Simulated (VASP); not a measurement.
Here is a VASP 6.6.1 calculation.

File INCAR:

```
SYSTEM = SnF4
  PREC = Accurate
  ENCUT = 520
  EDIFF = 1E-6
  ISMEAR = 0
  SIGMA = 0.05
  LREAL = .FALSE.
  LASPH = .TRUE.
  NELM = 60
  ALGO = Normal
  ISIF = 2
  LWAVE = .FALSE.
  LCHARG = .TRUE.
  GGA = PS
  LELF = .TRUE.
  LVHAR = .TRUE.
  NBANDS = 29
```

KPOINTS

```
Automatic mesh
0
G
  8 8 8
  0 0 0
```

Contents of POSCAR:

```
SnF4
1.0
   -1.9440000000      1.9440000000      3.8064000000
    1.9440000000     -1.9440000000      3.8064000000
    1.9440000000      1.9440000000     -3.8064000000
Sn F
1 4
Direct
    0.0000000000      0.0000000000      0.0000000000
    0.2370000000      0.2370000000      0.0000000000
    0.7630000000      0.7630000000      0.0000000000
    0.5000000000      0.0000000000      0.5000000000
    0.0000000000      0.5000000000      0.5000000000
```

Potentials or basis: VASP PAW PBE potentials, release 64 (Sn_d, F).

Run with:

```console
$ cat potpaw_PBE.64/Sn_d/POTCAR potpaw_PBE.64/F/POTCAR > POTCAR
$ mpirun -np 1 vasp_std > vasp.out
```

Q: Estimate the band gap on the k mesh.

A: 4.55 eV, indirect (least direct gap 4.88 eV).

Q: Estimate the pressure.

A: 27.9 GPa.

Q: Estimate the largest force.

A: 3.232 eV/Å.

Forces in eV/Å, atoms in the order of the input:
```
Sn   0.000  0.000  0.000
F    0.000  0.000  3.232
F    0.000  0.000 -3.232
F    0.000  0.000  0.000
F    0.000  0.000  0.000
```

Caveat: the cell differs from its parent crystal (strain -0.040 along x and y, -0.040 along z); the PAW data sets were made with another functional, which shifts forces and pressure a little; spin-orbit coupling is left out, which moves the levels of the heavy elements. A k mesh can miss the band edges.

Run time: the PBEsol single point behind this (5 atoms in its input) took 2.2 min of wall time on one MPI rank of Intel Xeon 6975P-C. The host was shared with other jobs, which can slow a run.
